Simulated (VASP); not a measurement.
# Al in VASP: further runs

Runs on Al. Level: PBE. Tasks: relaxation of the atoms, single point.

Program: VASP 6.6.1. These are calculated values, not measurements. Logs are shortened: lines on timing, memory, paths and dates and some standing lists are left out, and cuts for length are marked.

### 1 The cell of the first run

The cell holds a slab with vacuum, 16 atoms: a = 5.714 Å, b = 5.714 Å, c = 22.061 Å, α = 90.00°, β = 90.00°, γ = 90.00°.

### 2 Relaxation of the atoms, PBE

INCAR

```
PREC     = Accurate       # precision mode
ENCUT    = 520            # plane-wave cutoff, eV
EDIFF    = 1E-6           # SCF threshold, eV
ISMEAR   = 0              # smearing method
SIGMA    = 0.1            # smearing width, eV
LREAL    = Auto         
LASPH    = True           # aspherical terms in the spheres
NELM     = 100            # most SCF steps
ALGO     = Normal         # electronic algorithm
ISIF     = 2              # what is computed and relaxed
LWAVE    = False          # write WAVECAR
LCHARG   = False          # write CHGCAR
LDIPOL   = True         
IDIPOL   = 3            
DIPOL    = 0.5 0.5 0.500
GGA      = PE             # functional
IBRION   = 2              # ionic algorithm
NSW      = 90             # ionic steps
EDIFFG   = -0.03          # ionic threshold
```

KPOINTS

```
Automatic mesh
0
Gamma
  3 3 1
```

POSCAR

```
Al
1.0
    5.7143027680      0.0000000000      0.0000000000
    0.0000000000      5.7143027680      0.0000000000
    0.0000000000      0.0000000000     22.0609333555
Al
16
Selective dynamics
Direct
    0.2500000000      0.2500000000      0.3626319826  F F F
    0.2500000000      0.7500000000      0.3626319826  F F F
    0.7500000000      0.2500000000      0.3626319826  F F F
    0.7500000000      0.7500000000      0.3626319826  F F F
    0.5000000000      0.5000000000      0.4542106609  F F F
    0.5000000000      0.0000000000      0.4542106609  F F F
    0.0000000000      0.5000000000      0.4542106609  F F F
    0.0000000000      0.0000000000      0.4542106609  F F F
    0.7500000000      0.7500000000      0.5457893391  T T T
    0.7500000000      0.2500000000      0.5457893391  T T T
    0.2500000000      0.7500000000      0.5457893391  T T T
    0.2500000000      0.2500000000      0.5457893391  T T T
    0.0000000000      0.0000000000      0.6373680174  T T T
    0.0000000000      0.5000000000      0.6373680174  T T T
    0.5000000000      0.0000000000      0.6373680174  T T T
    0.5000000000      0.5000000000      0.6373680174  T T T
```

Potentials or basis: VASP PAW PBE potentials, release 64 (Al).

Command:

```console
$ cat potpaw_PBE.64/Al/POTCAR > POTCAR
$ mpirun -np 1 vasp_std > vasp.out
```

OUTCAR:

```text
PREC = Accurate
   ENCUT = 520
   EDIFF = 1E-6
   ISMEAR = 0
   LREAL = Auto
   LASPH = True
   NELM = 100
   ISIF = 2
   GGA = PE
   IBRION = 2
   NSW = 90
   EDIFFG = -0.03

 ion  position               nearest neighbor table
   1  0.250  0.250  0.363-   2 2.86   3 2.86   2 2.86   3 2.86   7 2.86   8 2.86   5 2.86   6 2.86

   2  0.250  0.750  0.363-   1 2.86   4 2.86   1 2.86   4 2.86   7 2.86   8 2.86   5 2.86   6 2.86

   3  0.750  0.250  0.363-   1 2.86   4 2.86   4 2.86   1 2.86   7 2.86   8 2.86   5 2.86   6 2.86
[... 33 lines left out ...]
 A1 = (   5.7143027680,   0.0000000000,   0.0000000000)
 A2 = (   0.0000000000,   5.7143027680,   0.0000000000)
 A3 = (   0.0000000000,   0.0000000000,  22.0609333555)

Analysis of symmetry for initial positions (statically):
=====================================================================
 Subroutine PRICEL returns following result:

  LATTYP: Found a simple tetragonal cell.
 ALAT       =     2.8571513840
 C/A-ratio  =     7.7213036310
[... 12 lines left out ...]
 Subroutine GETGRP returns: Found 16 space group operations
 (whereof  8 operations were pure point group operations)
 out of a pool of 16 trial point group operations.

The static configuration has the point symmetry C_4v.
 The point group associated with its full space group is D_4h.

Analysis of symmetry for dynamics (positions and initial velocities):
=====================================================================
 Subroutine PRICEL returns following result:

  LATTYP: Found a simple tetragonal cell.
 ALAT       =     2.8571513840
 C/A-ratio  =     7.7213036310
[... 12 lines left out ...]
 Subroutine GETGRP returns: Found 16 space group operations
 (whereof  8 operations were pure point group operations)
 out of a pool of 16 trial point group operations.

The dynamic configuration has the point symmetry C_4v.
 The point group associated with its full space group is D_4h.

Analysis of constrained symmetry for selective dynamics:
=====================================================================
 Subroutine PRICEL returns following result:

  LATTYP: Found a simple tetragonal cell.
 ALAT       =     2.8571513840
 C/A-ratio  =     7.7213036310
[... 12 lines left out ...]
 Subroutine GETGRP returns: Found  8 space group operations
 (whereof  8 operations were pure point group operations)
 out of a pool of 16 trial point group operations.

The constrained configuration has the point symmetry C_4v.

 Subroutine INISYM returns: Found  8 space group operations
 (whereof  8 operations are pure point group operations),
 and found     4 'primitive' translations

----------------------------------------------------------------------------------------

                                     Primitive cell

  volume of cell :     180.0903

  direct lattice vectors                    reciprocal lattice vectors
     2.857151384  0.000000000  0.000000000     0.349998955  0.000000000  0.000000000
     0.000000000  2.857151384  0.000000000     0.000000000  0.349998955  0.000000000
     0.000000000  0.000000000 22.060933356     0.000000000  0.000000000  0.045328998

  length of vectors
     2.857151384  2.857151384 22.060933356     0.349998955  0.349998955  0.045328998

  position of ions in fractional coordinates (direct lattice)
     0.500000000  0.500000000  0.362631983
     0.000000000  0.000000000  0.454210661
     0.500000000  0.500000000  0.545789339
     0.000000000  0.000000000  0.637368017

  ion indices of the primitive-cell ions
   primitive index   ion index
                 1           1
                 2           5
                 3          12
                 4          13

----------------------------------------------------------------------------------------

 KPOINTS: Automatic mesh

Automatic generation of k-mesh.
 Grid dimensions read from file:
 generate k-points for:    3    3    1

 Generating k-lattice:

  Cartesian coordinates                     Fractional coordinates (reciprocal lattice)
     0.058333159  0.000000000  0.000000000     0.333333333  0.000000000  0.000000000
     0.000000000  0.058333159  0.000000000     0.000000000  0.333333333  0.000000000
     0.000000000  0.000000000  0.045328998     0.000000000  0.000000000  1.000000000

  Length of vectors
     0.058333159  0.058333159  0.045328998

  Shift w.r.t. Gamma in fractional coordinates (k-lattice)
     0.000000000  0.000000000  0.000000000

 Subroutine IBZKPT returns following result:
 ===========================================

 Found      3 irreducible k-points:

 Following reciprocal coordinates:
            Coordinates               Weight
  0.000000  0.000000  0.000000      1.000000
  0.333333  0.000000  0.000000      4.000000
  0.333333  0.333333  0.000000      4.000000
   k-points           NKPTS =      3   k-points in BZ     NKDIM =      3   number of bands    NBANDS=     33
   number of dos      NEDOS =    301   number of ions     NIONS =     16
   total plane-waves  NPLWV = 296352
   dimension x,y,z NGX =    42 NGY =   42 NGZ =  168
   dimension x,y,z NGXF=    84 NGYF=   84 NGZF=  336
   ions per type =              16
   NGX,Y,Z   is equivalent  to a cutoff of  12.22, 12.22, 12.66 a.u.
   NGXF,Y,Z  is equivalent  to a cutoff of  24.44, 24.44, 25.32 a.u.
 SYSTEM =  unknown system
   PREC   = accura    normal or accurate (medium, high low for compatibility)
   ISTART =      0    job   : 0-new  1-cont  2-samecut
   ICHARG =      2    charge: 1-file 2-atom 10-const
   ISPIN  =      1    spin polarized calculation?
   LNONCOLLINEAR =      F non collinear calculations
   LSORBIT =      F    spin-orbit coupling
   LASPH  =      T    aspherical Exc in radial PAW
   ENCUT  =  520.0 eV  38.22 Ry    6.18 a.u.  10.62 10.62 41.02*2*pi/ulx,y,z
   NELM   =    100;   NELMIN=  2; NELMDL= -5     # of ELM steps
   EDIFF  = 0.1E-05   stopping-criterion for ELM
   LREAL  =      T    real-space projection
   EDIFFG = -.3E-01   stopping-criterion for IOM
   NSW    =     90    number of steps for IOM
   IBRION =      2    ionic relax: 0-MD 1-quasi-New 2-CG
   NFREE  =      1    steps in history (QN), initial steepest desc. (CG)
   ISIF   =      2    stress and relaxation
   ISYM   =      2    0-nonsym 1-usesym 2-fastsym
   POTIM  = 0.5000    time-step for ionic-motion
   TEBEG  =    0.0;   TEEND  =   0.0 temperature during run
   PSTRESS=    0.0 pullay stress
   NELECT =      48.0000    total number of electrons
   NUPDOWN=      -1.0000    fix difference up-down
   EMIN   =  10.00;   EMAX   =-10.00  energy-range for DOS
   EFERMI =   0.00;   METHOD = LEGACY
   ISMEAR =     0;   SIGMA  =   0.10  broadening in eV -4-tet -1-fermi 0-gaus
   EFERMI_NEDOS =   21; number of points for ismear=-14 and -15
   IALGO  =     38    algorithm
   IMIX   =      4    mixing-type and parameters
     AMIX     =   0.40;   BMIX     =  1.00
     AMIX_MAG =   1.60;   BMIX_MAG =  1.00
  volume/ion in A,a.u.               =      45.02       303.83
  Fermi-wavevector in a.u.,A,eV,Ry     =   0.663700  1.254211  5.993334  0.440498
  Thomas-Fermi vector in A             =   1.737160
   LORBIT       =      0    0 simple, 1 ext, 2 COOP (PROOUT), +10 PAW based schemes
   GGA     = PE    functional components
   LHFCALC =     F    Hartree Fock is set to
   AEXX    =    0.0000 exact exchange contribution
   IVDW    =     0    specifies the selected vdW correction
   LEPSILON=     F    determine dielectric tensor
   LRPA    =     F    only Hartree local field effects (RPA)
 conjugate gradient relaxation of ions
 non-spin polarized calculation
 Gauss-broadening in eV      SIGMA  =   0.10
  energy-cutoff  :      520.00
  volume of cell :      720.36
 maximum number of plane-waves:     19395
 NGX is ok and might be reduce to    42
   NGX = 21   NGY = 21   NGZ = 83

--------------------------------------- Ionic step        1  -------------------------------------------

 number of electron      47.9999999 magnetization

 Free energy of the ion-electron system (eV)
  ---------------------------------------------------
  ext. energy  EPLUGINS =         0.00000000
  ---------------------------------------------------
  free energy    TOTEN  =       -56.34426133 eV

  energy without entropy =      -56.29919847  energy(sigma->0) =      -56.32172990

------------------------ aborting loop because EDIFF is reached ----------------------------------------

  FORCE on cell =-STRESS in cart. coord.  units (eV):
  Direction    XX          YY          ZZ          XY          YZ          ZX
  --------------------------------------------------------------------------------------
  -------------------------------------------------------------------------------------
  Total       -4.2922796     -4.2922796     -1.3464303      0.0000000      0.0000000     -0.0000000
  in kB       -9.5465887     -9.5465887     -2.9946362      0.0000000      0.0000000     -0.0000000
  external PRESSURE =      -7.3626045 kB  Pullay stress =       0.0000000 kB
[... 81 lines left out ...]
  FREE ENERGIE OF THE ION-ELECTRON SYSTEM (eV)
  ---------------------------------------------------
  free  energy   TOTEN  =       -56.3570162608 eV

  energy  without entropy=      -56.3118870950  energy(sigma->0) =      -56.33445168

 dipolmoment           0.000000      0.000000     -0.005839 electrons x Angstroem

--------------------------------------- Ionic step        3  -------------------------------------------

 number of electron      47.9999999 magnetization

------------------------ aborting loop because EDIFF is reached ----------------------------------------
[... 45 lines left out ...]
--------------------------------------- Ionic step        4  -------------------------------------------

 number of electron      47.9999999 magnetization

 dipolmoment           0.000000      0.000000      0.003171 electrons x Angstroem

 Free energy of the ion-electron system (eV)
  ---------------------------------------------------
  ext. energy  EPLUGINS =         0.00000000
  ---------------------------------------------------
  free energy    TOTEN  =       -56.36454136 eV

  energy without entropy =      -56.31936373  energy(sigma->0) =      -56.34195255

 E-fermi :   0.3172     XC(G=0):  -4.6218

 val. band max:        0.2427471452   @ k =   0.3333   0.3333   0.0000
 cond. band min:       0.3216366313   @ k =   0.0000   0.0000   0.0000
 fundamental gap:      0.0788894860
 Fermi energy:         0.3172319965

 k-point     1 :       0.0000    0.0000    0.0000
  band No.  band energies     occupation
      1     -10.3501      2.00000
      2      -9.0010      2.00000
      3      -6.8099      2.00000
      4      -5.9093      2.00000
      5      -5.9093      2.00000
      6      -5.8932      2.00000
[... 97 lines left out ...]
     32       2.1159      0.00000
     33       2.4936      0.00000

------------------------ aborting loop because EDIFF is reached ----------------------------------------

 vacuum level on the upper side and lower side of the slab       (xc-potential included)        -0.099        -0.092

  FORCE on cell =-STRESS in cart. coord.  units (eV):
  Direction    XX          YY          ZZ          XY          YZ          ZX
  --------------------------------------------------------------------------------------
  -------------------------------------------------------------------------------------
  Total       -4.2818135     -4.2818135     -0.6094439      0.0000000      0.0000000      0.0000000
  in kB       -9.5233106     -9.5233106     -1.3554826      0.0000000      0.0000000      0.0000000
  external PRESSURE =      -6.8007013 kB  Pullay stress =       0.0000000 kB
[... 31 lines left out ...]
  FREE ENERGIE OF THE ION-ELECTRON SYSTEM (eV)
  ---------------------------------------------------
  free  energy   TOTEN  =       -56.3645413636 eV

  energy  without entropy=      -56.3193637287  energy(sigma->0) =      -56.34195255

 reached required accuracy - stopping structural energy minimisation

 vacuum level on the upper side and lower side of the slab         4.504         4.518
```

Wall time 3.3 min (1 thread of Intel Xeon 6975P-C (Granite Rapids), shared host); peak memory 0.65 GiB.

What came out:

```yaml
Free_energy: -56.3645 eV
Energy_gained_by_relaxing: 1.3 meV/atom
Ionic_steps: 4
Band_gap_on_the_k_mesh: zero (filled and empty bands touch)
```

Step by step:
| step | energy change (eV) | largest force on free atoms (eV/Å) | pressure (GPa) |
| --- | --- | --- | --- |
| 1 | 0.0000 | 0.2496 | -0.74 |
| 2 | -0.0128 | 0.1615 | -0.72 |
| 3 | -0.0198 | 0.0453 | -0.67 |
| 4 | -0.0203 | 0.0191 | -0.68 |

Final structure:
```cif
data_structure
_symmetry_space_group_name_H-M 'P 1'
_symmetry_Int_Tables_number 1
_cell_length_a 5.7143
_cell_length_b 5.7143
_cell_length_c 22.0609
_cell_angle_alpha 90.000
_cell_angle_beta 90.000
_cell_angle_gamma 90.000
_cell_volume 720.36
loop_
_atom_site_label
_atom_site_type_symbol
_atom_site_fract_x
_atom_site_fract_y
_atom_site_fract_z
_atom_site_occupancy
Al1 Al 0.25000 0.25000 0.36263 1
Al2 Al 0.25000 0.75000 0.36263 1
Al3 Al 0.75000 0.25000 0.36263 1
Al4 Al 0.75000 0.75000 0.36263 1
Al5 Al 0.50000 0.50000 0.45421 1
Al6 Al 0.50000 0.00000 0.45421 1
Al7 Al 0.00000 0.50000 0.45421 1
Al8 Al 0.00000 0.00000 0.45421 1
Al9 Al 0.75000 0.75000 0.54718 1
Al10 Al 0.75000 0.25000 0.54718 1
Al11 Al 0.25000 0.75000 0.54718 1
Al12 Al 0.25000 0.25000 0.54718 1
Al13 Al 0.00000 0.00000 0.63660 1
Al14 Al 0.00000 0.50000 0.63660 1
Al15 Al 0.50000 0.00000 0.63660 1
Al16 Al 0.50000 0.50000 0.63660 1
```

Caveat: the k points lie up to 0.37 Å⁻¹ apart.

### 3 Single point, PBE

This run uses another cell than the first one.

INCAR

```
SYSTEM = Al
  PREC = Accurate
  ENCUT = 520
  EDIFF = 1E-7
  ISMEAR = 0
  SIGMA = 0.1
  LREAL = Auto
  LASPH = .TRUE.
  NELM = 100
  ALGO = Normal
  ISIF = 2
  LWAVE = .FALSE.
  LCHARG = .FALSE.
  LDIPOL = .TRUE.
  IDIPOL = 3
  DIPOL = 0.5 0.5 0.502
  GGA = PE
  NBANDS = 38
```

KPOINTS

```
Automatic mesh
0
G
  5 5 1
  0 0 0
```

POSCAR

```
Al
1.0
    5.7143027680      0.0000000000      0.0000000000
    0.0000000000      5.7143027680      0.0000000000
    0.0000000000      0.0000000000     23.0609333555
Al
16
Direct
    0.2500000000      0.2500000000      0.3685887240
    0.2500000000      0.7500000000      0.3685887240
    0.7500000000      0.2500000000      0.3685887240
    0.7500000000      0.7500000000      0.3685887240
    0.5000000000      0.5000000000      0.4561962413
    0.5000000000      0.0000000000      0.4561962413
    0.0000000000      0.5000000000      0.4561962413
    0.0000000000      0.0000000000      0.4561962413
    0.7500000000      0.7500000000      0.5474297387
    0.7500000000      0.2500000000      0.5474297387
    0.2500000000      0.7500000000      0.5474297387
    0.2500000000      0.2500000000      0.5474297387
    0.0000000000      0.0000000000      0.6375709253
    0.0000000000      0.5000000000      0.6375709253
    0.5000000000      0.0000000000      0.6375709253
    0.5000000000      0.5000000000      0.6375709253
```

Potentials or basis: VASP PAW PBE potentials, release 64 (Al).

Command:

```console
$ cat potpaw_PBE.64/Al/POTCAR > POTCAR
$ mpirun -np 1 vasp_std > vasp.out
```

Wall time 9 min (1 thread of Intel Xeon 6975P-C, shared host); peak memory 0.64 GiB.

Results (log left out):

* Free energy: -55.9789 eV
* Largest force: 0.175 eV/Å
* Band gap on the k mesh: zero (bands 24 and 25 overlap by 0.78 eV)

Forces in eV/Å, atoms in the order of the input:
```
Al   0.000  0.000 -0.167
Al   0.000  0.000 -0.167
Al   0.000  0.000 -0.167
Al   0.000  0.000 -0.167
Al   0.000  0.000  0.175
Al   0.000  0.000  0.175
Al   0.000  0.000  0.175
Al   0.000  0.000  0.175
Al   0.000  0.000  0.003
Al   0.000  0.000  0.003
Al   0.000  0.000  0.003
Al   0.000  0.000  0.003
Al   0.000  0.000 -0.011
Al   0.000  0.000 -0.011
Al   0.000  0.000 -0.011
Al   0.000  0.000 -0.011
```

Levels at points of the mesh, in eV from the Fermi level:
```csv
k point,band 21,band 22,band 23,band 24,band 25,band 26,band 27,band 28
"(0.00, 0.00, 0.00)",-1.11,-0.99,-0.94,-0.02,-0.02,-0.01,-0.01,0.35
```
